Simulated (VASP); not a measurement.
# HfO2: O into a neighbouring O vacancy, part 2 of 5

How hard is this move in HfO2: O into a neighbouring O vacancy? Both ends are relaxed first, then a band of images between them. The start is a cell from a database of measured crystal structures.

VASP 6.6.1; PBEsol; plane waves and PAW (Hf, O).

So far. Step 2 (Relax the host): The run ended after 3 ionic steps, 0.091 eV below its first step, once forces and stress met EDIFFG = -0.02. Step 3 (Relax the host again, on a new basis): The start already met the threshold, so nothing moved.

## (4) Relax the start

System of this step: Hf12O23. The cell holds 35 atoms: 12 Hf and 23 O. Its edges and angles: a = 7.097 Å, b = 7.097 Å, c = 10.646 Å, α = 60.0°, β = 60.0°, γ = 60.0°. It derives from HfO2. Nearest the centre at fractional (0.250, 0.250, 0.333): O25 at 1.25 Å, Hf5 at 1.77 Å, Hf8 at 1.80 Å, O18 at 2.80 Å, O28 at 2.80 Å, O15 at 2.81 Å, O31 at 2.81 Å, O30 at 2.81 Å. The cell carries charge +2.

A path needs two true minima; the start is relaxed with symmetry off.

This cell carries charge +2, set by NELECT and balanced by a uniform background.

Contents of INCAR:

```
SYSTEM = Hf12O23
PREC = Normal
ENCUT = 400
EDIFF = 1E-05
NELM = 120
ISMEAR = 0
SIGMA = 0.05
LREAL = Auto
ALGO = Fast
GGA = PS
NELECT = 184
NBANDS = 120
LASPH = .TRUE.
LORBIT = 11
LWAVE = .FALSE.
LCHARG = .FALSE.
KPAR = 6
IBRION = 2
NSW = 60
ISIF = 2
EDIFFG = -0.05
POTIM = 0.4
MAXMIX = 40
ISYM = 0
```

Contents of POSCAR:

```
Hf12O23
1.0
    0.0000000000      5.0184298534      5.0184298534
    5.0184298534      0.0000000000      5.0184298534
    7.5276447801      7.5276447801      0.0000000000
Hf O
12 23
Direct
    0.0016070186     -0.0002901244      0.0011115897
    0.0052902755     -0.0035113344      0.3322118990
    0.0029543976     -0.0015014635      0.6662410256
    0.0005599415      0.5016188793     -0.0002977801
    0.0001821781      0.4978964268      0.3327790501
   -0.0016969070      0.5005313761      0.6679034746
    0.5010618030     -0.0010293539     -0.0013911959
    0.5051338588     -0.0011217501      0.3333489246
    0.5012899994     -0.0019865204      0.6607877979
    0.5017000444      0.4991660510     -0.0005657405
    0.4928115673      0.5056835596      0.3351711233
    0.4985393733      0.5041031399      0.6693586259
    0.3730738915      0.3775935075      0.5802386784
    0.3709756480      0.3763014817      0.9160886489
    0.3730651759      0.8765431878      0.2487797972
    0.3738717817      0.8741104890      0.5841800270
    0.3762319933      0.8750466868      0.9182130557
    0.8770891843      0.3709124216      0.2505511180
    0.8729346512      0.3807097844      0.5818626289
    0.8719261603      0.3768228529      0.9153981253
    0.8734786097      0.8726070659      0.2517390323
    0.8766742447      0.8714656133      0.5827474410
    0.8727587144      0.8706703564      0.9201788044
    0.1263405229      0.1224737403      0.0856933835
    0.1286196679      0.1223903951      0.4162521715
    0.1195741654      0.1245203291      0.7527000286
    0.1258757848      0.6272141212      0.0815649678
    0.1189828886      0.6262540157      0.4163451142
    0.1233176663      0.6241307653      0.7529276055
    0.6268233326      0.1250434040      0.0833016108
    0.6235760787      0.1260460009      0.4182973974
    0.6231343499      0.1178952974      0.7540487418
    0.6225018212      0.6218177210      0.0850864630
    0.6247575938      0.6286795163      0.4150978995
    0.6290123883      0.6258450816      0.7491029300
```

Contents of KPOINTS:

```
Automatic mesh
0
Gamma
2 2 2
0 0 0
```

The projector-augmented-wave data sets are Hf and O (PBE family, release 64).

Run with:

```console
$ mpirun -np 6 vasp_std
```

The program printed:

```text
[banner, memory and clock lines left out]
running    6 mpi-ranks, on    1 nodes
 distrk:  each k-point on    1 cores,    6 groups
 distr:  one band on    1 cores,    1 groups

 POSCAR found type information on POSCAR HfO
 POSCAR found :  2 types and      35 ions
 [... a notice as in an earlier step ...]

 [... a notice as in an earlier step ...]

 LDA part: xc-table for (Slater+PW92), standard interpolation
 POSCAR, INCAR and KPOINTS ok, starting setup
 FFT: planning ... GRIDC
 FFT: planning ... GRID_SOFT
 FFT: planning ... GRID
 WAVECAR not read
 entering main loop
       N       E                     dE             d eps       ncg     rms          rms(c)
DAV:   1     0.852292662953E+03    0.85229E+03   -0.82146E+04  1920   0.116E+03
DAV:   2    -0.364822565710E+03   -0.12171E+04   -0.11729E+04  2432   0.284E+02
DAV:   3    -0.442225591453E+03   -0.77403E+02   -0.76833E+02  2296   0.768E+01
DAV:   4    -0.443440659597E+03   -0.12151E+01   -0.12112E+01  2360   0.995E+00
DAV:   5    -0.443463703552E+03   -0.23044E-01   -0.23016E-01  2296   0.121E+00BRMIX: very serious problems
 the old and the new charge density differ
 old charge density:   186.00000 new  184.00000
BRMIX: very serious problems
 the old and the new charge density differ
 old charge density:   186.00000 new  184.00000
BRMIX: very serious problems
 the old and the new charge density differ
 old charge density:   186.00000 new  184.00000
BRMIX: very serious problems
 the old and the new charge density differ
 old charge density:   186.00000 new  184.00000
BRMIX: very serious problems
 the old and the new charge density differ
 old charge density:   186.00000 new  184.00000
BRMIX: very serious problems
 the old and the new charge density differ
 old charge density:   186.00000 new  184.00000
    0.835E+01
RMM:   6    -0.381919786694E+03    0.61544E+02   -0.25049E+02  1920   0.373E+01    0.473E+01
RMM:   7    -0.382454351151E+03   -0.53456E+00   -0.49503E+01  2041   0.129E+01    0.150E+01
RMM:   8    -0.381622767756E+03    0.83158E+00   -0.58450E+00  1921   0.645E+00    0.395E+00
RMM:   9    -0.381651979049E+03   -0.29211E-01   -0.12444E+00  2052   0.236E+00    0.117E+00
RMM:  10    -0.381658458787E+03   -0.64797E-02   -0.31039E-01  1952   0.122E+00    0.652E-01
RMM:  11    -0.381655793369E+03    0.26654E-02   -0.49394E-02  1937   0.530E-01    0.414E-01
RMM:  12    -0.381656035717E+03   -0.24235E-03   -0.23458E-02  1938   0.330E-01    0.136E-01
RMM:  13    -0.381655954421E+03    0.81296E-04   -0.34416E-03  2002   0.128E-01    0.758E-02
RMM:  14    -0.381655974864E+03   -0.20443E-04   -0.11238E-03  1973   0.695E-02    0.565E-02
RMM:  15    -0.381655990740E+03   -0.15876E-04   -0.31037E-04  1949   0.311E-02    0.116E-02
RMM:  16    -0.381655991924E+03   -0.11848E-05   -0.41603E-05  1487   0.122E-02
   1 F= -.38165599E+03 E0= -.38165599E+03  d E =-.381656E+03
 curvature:   0.00 expect dE= 0.000E+00 dE for cont linesearch  0.000E+00
 trial: gam= 0.00000 g(F)=  0.524E+01 g(S)=  0.000E+00 ort = 0.000E+00 (trialstep = 0.100E+01)
 search vector abs. value=  0.524E+01
 bond charge predicted
       N       E                     dE             d eps       ncg     rms          rms(c)
DAV:   1    -0.383515682387E+03   -0.18597E+01   -0.47261E+02  1920   0.686E+01    0.119E+01
RMM:   2    -0.387091427686E+03   -0.35757E+01   -0.25595E+01  1920   0.135E+01    0.125E+01
RMM:   3    -0.384044462587E+03    0.30470E+01   -0.54431E+00  1920   0.647E+00    0.555E+00
RMM:   4    -0.383979123095E+03    0.65339E-01   -0.92298E+00  1926   0.663E+00    0.263E+00
RMM:   5    -0.383901929001E+03    0.77194E-01   -0.73677E-01  1920   0.230E+00    0.139E+00
RMM:   6    -0.383872709737E+03    0.29219E-01   -0.35957E-01  1920   0.154E+00    0.558E-01
RMM:   7    -0.383871533898E+03    0.11758E-02   -0.29825E-02  1939   0.438E-01    0.175E-01
RMM:   8    -0.383872894444E+03   -0.13605E-02   -0.12934E-02  2055   0.225E-01    0.201E-01
RMM:   9    -0.383872135296E+03    0.75915E-03   -0.21830E-03  1936   0.103E-01    0.119E-01
RMM:  10    -0.383872062778E+03    0.72518E-04   -0.39866E-03  1921   0.128E-01    0.465E-02
RMM:  11    -0.383872026437E+03    0.36340E-04   -0.36164E-04  1920   0.495E-02    0.300E-02
RMM:  12    -0.383872022093E+03    0.43444E-05   -0.99192E-05  1739   0.223E-02
   2 F= -.38387202E+03 E0= -.38387202E+03  d E =-.221603E+01
[... from here on, the cycles between the ionic steps are left out ...]
   3 F= -.38397988E+03 E0= -.38397988E+03  d E =-.232388E+01
   4 F= -.38460741E+03 E0= -.38460741E+03  d E =-.627532E+00
   5 F= -.38469334E+03 E0= -.38469334E+03  d E =-.713462E+00
   6 F= -.38496568E+03 E0= -.38496568E+03  d E =-.272345E+00
   7 F= -.38496948E+03 E0= -.38496948E+03  d E =-.276145E+00
   8 F= -.38510858E+03 E0= -.38510858E+03  d E =-.139096E+00
   9 F= -.38511433E+03 E0= -.38511433E+03  d E =-.144846E+00
  10 F= -.38518648E+03 E0= -.38518648E+03  d E =-.721539E-01
  11 F= -.38519130E+03 E0= -.38519130E+03  d E =-.769657E-01
  12 F= -.38525251E+03 E0= -.38525251E+03  d E =-.612114E-01
  13 F= -.38528018E+03 E0= -.38528018E+03  d E =-.888794E-01
  14 F= -.38532716E+03 E0= -.38532716E+03  d E =-.469859E-01
  15 F= -.38533147E+03 E0= -.38533147E+03  d E =-.512901E-01
  16 F= -.38535548E+03 E0= -.38535548E+03  d E =-.240102E-01
  17 F= -.38535548E+03 E0= -.38535548E+03  d E =-.240107E-01
  18 F= -.38536551E+03 E0= -.38536551E+03  d E =-.100319E-01
  19 F= -.38536690E+03 E0= -.38536690E+03  d E =-.114269E-01
  20 F= -.38537221E+03 E0= -.38537221E+03  d E =-.530581E-02
  21 F= -.38537259E+03 E0= -.38537259E+03  d E =-.568894E-02
  22 F= -.38537589E+03 E0= -.38537589E+03  d E =-.329892E-02
  23 F= -.38537652E+03 E0= -.38537652E+03  d E =-.392411E-02
  24 F= -.38537966E+03 E0= -.38537966E+03  d E =-.314134E-02
  25 F= -.38537991E+03 E0= -.38537991E+03  d E =-.339803E-02
 curvature:  -1.68 expect dE=-0.427E-02 dE for cont linesearch -0.211E-05
 trial: gam= 0.41656 g(F)=  0.254E-02 g(S)=  0.000E+00 ort = 0.129E-03 (trialstep = 0.992E+00)
 search vector abs. value=  0.493E-02
 bond charge predicted
       N       E                     dE             d eps       ncg     rms          rms(c)
DAV:   1    -0.385380179099E+03   -0.26728E-03   -0.84851E-01  1960   0.298E+00    0.237E-01
RMM:   2    -0.385381450709E+03   -0.12716E-02   -0.15804E-02  1920   0.379E-01    0.875E-02
RMM:   3    -0.385381455203E+03   -0.44944E-05   -0.16494E-03  2019   0.109E-01    0.596E-02
RMM:   4    -0.385381454653E+03    0.55015E-06   -0.40788E-04  1927   0.498E-02    0.446E-02
RMM:   5    -0.385381434100E+03    0.20553E-04   -0.12729E-04  1900   0.240E-02    0.263E-02
RMM:   6    -0.385381432094E+03    0.20059E-05   -0.55625E-05  1588   0.150E-02
  26 F= -.38538143E+03 E0= -.38538143E+03  d E =-.151769E-02
 trial-energy change:   -0.001518  1 .order   -0.001492   -0.002572   -0.000412
 step:   1.1810(harm=  1.1810)  dis= 0.00540  next Energy=  -385.381445 (dE=-0.153E-02)
 reached required accuracy - stopping structural energy minimisation
```

Wall time 23 min (6 MPI ranks of Intel Xeon Platinum 8488C (Sapphire Rapids), shared host); peak memory 2.6 GiB.

OUTCAR, selected parts (step 4):

```text
NELECT = 184

 ion  position               nearest neighbor table
   1  0.002  1.000  0.001-  27 2.16  26 2.16  24 2.17  17 2.17  30 2.17  21 2.18  20 2.19  23 2.20
                             2 3.53   7 3.53   8 3.53   4 3.55   5 3.55  10 3.55   6 3.55  10 3.55
   2  0.005  0.996  0.332-  15 2.13  24 2.14  28 2.15  18 2.17  25 2.17  22 2.18  21 2.18  31 2.21
                            11 3.47   1 3.53   7 3.54   8 3.54   9 3.54   5 3.54   6 3.55   5 3.55
   3  0.003  0.998  0.666-  16 2.15  26 2.16  29 2.17  25 2.17  22 2.19  32 2.20  23 2.21  19 2.21
                             9 3.51  12 3.51   4 3.54   6 3.54   5 3.55   7 3.55   8 3.55   2 3.55
   4  0.001  0.502  1.000-  23 2.14  29 2.15  14 2.15  27 2.17  18 2.18  33 2.19  24 2.20  20 2.20
                            12 3.53   5 3.53   7 3.54   3 3.54   6 3.54   1 3.55  10 3.55  10 3.55
   5  0.000  0.498  0.333-  28 2.16  18 2.16  19 2.17  21 2.17  34 2.18  25 2.18  27 2.18   4 3.53
                             8 3.53  11 3.54   2 3.54   1 3.55   3 3.55   2 3.55  10 3.55  11 3.56
   6  0.998  0.501  0.668-  35 2.14  22 2.15  20 2.15  19 2.17  13 2.17  26 2.18  29 2.18  28 2.19
                            11 3.53  12 3.53  10 3.53   9 3.53   3 3.54   4 3.54   2 3.55   1 3.55
   7  0.501  0.999  0.999-  32 2.13  17 2.14  23 2.15  24 2.17  15 2.17  33 2.19  14 2.19  30 2.20
                             1 3.53   2 3.54   4 3.54  10 3.54  11 3.54  12 3.55   3 3.55  10 3.56
   8  0.505  0.999  0.333-  21 2.13  34 2.15  31 2.16  30 2.17  16 2.18  25 2.18  15 2.21   9 3.47
                             1 3.53   5 3.53  11 3.54   2 3.54  12 3.54  10 3.55   3 3.55   2 3.56
   9  0.501  0.998  0.661-  31 2.11  16 2.12  35 2.16  22 2.18  13 2.20  32 2.21  26 2.21  17 2.24
                             8 3.47  12 3.47   3 3.51   6 3.53  11 3.54   2 3.54   6 3.57  10 3.57
  10  0.502  0.499  0.999-  20 2.15  33 2.16  30 2.17  35 2.18  27 2.18  17 2.18  14 2.19  12 3.51
                             6 3.53   7 3.54   1 3.55   4 3.55   4 3.55   1 3.55   8 3.55   5 3.55
  11  0.493  0.506  0.335-  13 2.13  15 2.15  28 2.17  34 2.17  33 2.17  31 2.20  18 2.23   2 3.47
                             6 3.53   8 3.54   9 3.54   5 3.54   7 3.54   5 3.56   8 3.56  10 3.57
  12  0.499  0.504  0.669-  16 2.14  14 2.15  35 2.16  19 2.17  29 2.17  34 2.21  13 2.24  32 2.24
                             9 3.47  10 3.51   3 3.51   4 3.53   6 3.53   8 3.54   7 3.55   6 3.57
  13  0.373  0.378  0.580-  11 2.13   6 2.17   9 2.20  12 2.24
  14  0.371  0.376  0.916-  12 2.15   4 2.15   7 2.19  10 2.19
  15  0.373  0.877  0.249-   2 2.13  11 2.15   7 2.17   8 2.21
  16  0.374  0.874  0.584-   9 2.12  12 2.14   3 2.15   8 2.18
  17  0.376  0.875  0.918-   7 2.14   1 2.17  10 2.18   9 2.24
  18  0.877  0.371  0.251-   5 2.16   2 2.17   4 2.18  11 2.23
  19  0.873  0.381  0.582-   5 2.17   6 2.17  12 2.17   3 2.21
  20  0.872  0.377  0.915-  10 2.15   6 2.15   1 2.19   4 2.20
  21  0.873  0.873  0.252-   8 2.13   5 2.17   1 2.18   2 2.18
  22  0.877  0.871  0.583-   6 2.15   9 2.18   2 2.18   3 2.19
  23  0.873  0.871  0.920-   4 2.14   7 2.15   1 2.20   3 2.21
  24  0.126  0.122  0.086-   2 2.14   1 2.17   7 2.17   4 2.20
  25  0.129  0.122  0.416-   3 2.17   2 2.17   5 2.18   8 2.18
  26  0.120  0.125  0.753-   3 2.16   1 2.16   6 2.18   9 2.21
  27  0.126  0.627  0.082-   1 2.16   4 2.17  10 2.18   5 2.18
[...]
34  0.625  0.629  0.415-   8 2.15  11 2.17   5 2.18  12 2.21
  35  0.629  0.626  0.749-   6 2.14  12 2.16   9 2.16  10 2.18

 Found      8 irreducible k-points:

   k-points           NKPTS =      8   k-points in BZ     NKDIM =      8   number of bands    NBANDS=    120

   dimension x,y,z NGX =    36 NGY =   36 NGZ =   54
   dimension x,y,z NGXF=    72 NGYF=   72 NGZF=  108

   ENCUT  =  400.0 eV  29.40 Ry    5.42 a.u.  11.57 11.57 17.36*2*pi/ulx,y,z

 E-fermi :   4.2453

 k-point     1 :       0.0000    0.0000    0.0000
  band No.  band energies     occupation
    ...
     88       3.4475      2.00000
     89       3.5142      2.00000
     90       3.5879      2.00000
     91       3.7152      2.00000
     92       3.9974      2.00000
     93       8.3623      0.00000
     94       8.3776      0.00000
     95       8.4316      0.00000
     96       8.5289      0.00000
     97       8.5828      0.00000
    ...

 k-point     2 :       0.5000    0.0000    0.0000
  band No.  band energies     occupation
    ...
     88       3.4610      2.00000
     89       3.6158      2.00000
     90       3.6383      2.00000
     91       3.7041      2.00000
     92       3.8757      2.00000
     93       8.5433      0.00000
     94       8.5624      0.00000
     95       8.6589      0.00000
     96       8.7120      0.00000
     97       8.7533      0.00000
    ...

  Total      -29.6395445    -29.6588747    -29.8683846     -0.7513363     -0.6597738     -0.6333721
  in kB     -125.2441007   -125.3257817   -126.2110815     -3.1748276     -2.7879234     -2.6763610
  external PRESSURE =    -125.5936546 kB  Pullay stress =       0.0000000 kB

  energy-cutoff  :      400.00
  volume of cell :      379.16
      direct lattice vectors                 reciprocal lattice vectors
     0.000000000  5.018429853  5.018429853    -0.099632757  0.099632757  0.099632757
     5.018429853  0.000000000  5.018429853     0.099632757 -0.099632757  0.099632757
     7.527644780  7.527644780  0.000000000     0.066421838  0.066421838 -0.066421838

 POSITION                                       TOTAL-FORCE (eV/Angst)
 -----------------------------------------------------------------------------------
      0.01884      0.02018      0.03066        -0.004138     -0.000057      0.029484
      2.45286      2.45042      0.06273         0.020241      0.018212      0.011065
      4.94527      4.94558      0.10623        -0.018050     -0.006125     -0.016851
     10.02075     12.54385      7.51189        -0.008835      0.018408      0.002272
      5.08007      7.45521      7.47013         0.002327     -0.000336      0.000379
      7.50090      5.01568      2.52521        -0.025127     -0.019399      0.018175
      7.52711     10.01869      2.49469         0.012087      0.013494     -0.003467
      7.45525      5.07974      7.47008        -0.000008      0.020546     -0.014539
      5.01582      7.50118      2.52652        -0.025342     -0.031811      0.000430
      9.95045      9.95046      5.12696         0.015336      0.003700     -0.002806
      5.07124      5.07092      5.07953        -0.009578     -0.012491     -0.021492
      7.55357      7.55343      5.00185        -0.017615     -0.032325      0.007950
      6.37592      6.37317      3.77062         0.011742      0.023268     -0.010489
      8.71146      8.71220      3.76582        -0.028177     -0.017933      0.008617
      6.29750      3.74775      6.23174        -0.000657      0.002248      0.010138
      8.70555      6.34693      6.23395        -0.005902      0.026682     -0.006648
     11.33266      8.68988      6.29631         0.000843     -0.015053      0.016491
      3.74866      6.29829      6.23250         0.002830     -0.005806      0.002566
      6.34772      8.70610      6.23415         0.029494     -0.000073     -0.009910
      8.68803     11.33142      6.29608        -0.015224     -0.001996      0.008259
      6.29022      6.29095      8.80475         0.003219     -0.000778      0.012150
      8.62165      8.62557      8.86382         0.011904      0.006868      0.027518
     11.57329     11.56977      8.55982         0.014909      0.018464     -0.003030
      1.26027      1.25887      1.28807        -0.020183     -0.027661      0.023587
      3.81171      3.81231      1.48817         0.013864     -0.001954     -0.003488
      6.19174      6.19352      1.21735         0.023306      0.023299     -0.033655
      3.71890      1.58711      3.75956         0.005024     -0.004781      0.001215
      5.96141      3.83688      3.69679         0.013363     -0.006156      0.000357
      8.95759      6.15109      3.72847         0.002556     -0.027741     -0.016620
      1.59194      3.71994      3.75977        -0.010305     -0.003163      0.001162
      3.83565      5.96669      3.69871        -0.004479      0.008882     -0.003326
      6.14878      8.95365      3.72888        -0.018669      0.010427     -0.017865
      3.73895      3.74039      6.02510         0.004341      0.009013     -0.019159
      6.23747      6.23809      6.28449         0.019532      0.005945     -0.013843
      8.81829      8.81689      6.36602         0.005370      0.006184      0.015373
 -----------------------------------------------------------------------------------
    total drift:                                0.042229      0.064543      0.104266

  FREE ENERGIE OF THE ION-ELECTRON SYSTEM (eV)
  ---------------------------------------------------
  free  energy   TOTEN  =      -385.3814320938 eV

  energy  without entropy=     -385.3814320938  energy(sigma->0) =     -385.38143209

 total charge
# of ion       s       p       d       tot
------------------------------------------
    1        0.467   0.751   2.030   3.248
    2        0.479   0.772   2.079   3.330
    3        0.478   0.768   2.056   3.302
    4        0.453   0.737   1.967   3.157
    5        0.509   0.854   2.218   3.581
    6        0.451   0.739   1.960   3.150
    7        0.453   0.737   1.967   3.158
    8        0.509   0.854   2.217   3.580
    9        0.451   0.739   1.959   3.148
   10        0.511   0.841   2.227   3.579
   11        0.510   0.851   2.222   3.584
   12        0.488   0.790   2.128   3.406
   13        1.581   3.549   0.000   5.130
   14        1.582   3.550   0.000   5.132
   15        1.582   3.559   0.000   5.142
   16        1.583   3.556   0.000   5.139
   17        1.582   3.548   0.000   5.130
   18        1.582   3.560   0.000   5.142
   19        1.583   3.556   0.000   5.139
   20        1.582   3.548   0.000   5.130
   21        1.581   3.559   0.000   5.140
   22        1.580   3.524   0.000   5.105
   23        1.583   3.527   0.000   5.110
   24        1.585   3.578   0.000   5.163
   25        1.580   3.541   0.000   5.121
   26        1.580   3.534   0.000   5.114
   27        1.580   3.517   0.000   5.098
   28        1.581   3.529   0.000   5.110
   29        1.580   3.528   0.000   5.108
   30        1.581   3.517   0.000   5.098
   31        1.581   3.529   0.000   5.110
   32        1.580   3.528   0.000   5.109
   33        1.579   3.522   0.000   5.101
   34        1.587   3.591   0.000   5.179
   35        1.585   3.566   0.000   5.151
--------------------------------------------------
tot         42.143  90.953  25.029 158.125

[... 1 part as in an earlier step ...]

[... 6 further parts left out ...]
```

[end of part 2 of 5]

[Lines on the potential files, build, host, timing and source positions are cut from VASP's logs without a mark.]

[Logs are printed without paths, hosts, clocks, repeated set-up lines and the standing remarks that a program may print on its own settings, such as how far it seeks lower states.]

[Hosts, paths, dates, database ids (printed as entryN), source tags and the programs' standing remarks are cut or masked in the printed files.]

[Runs that stopped without an error message from VASP are left out.]
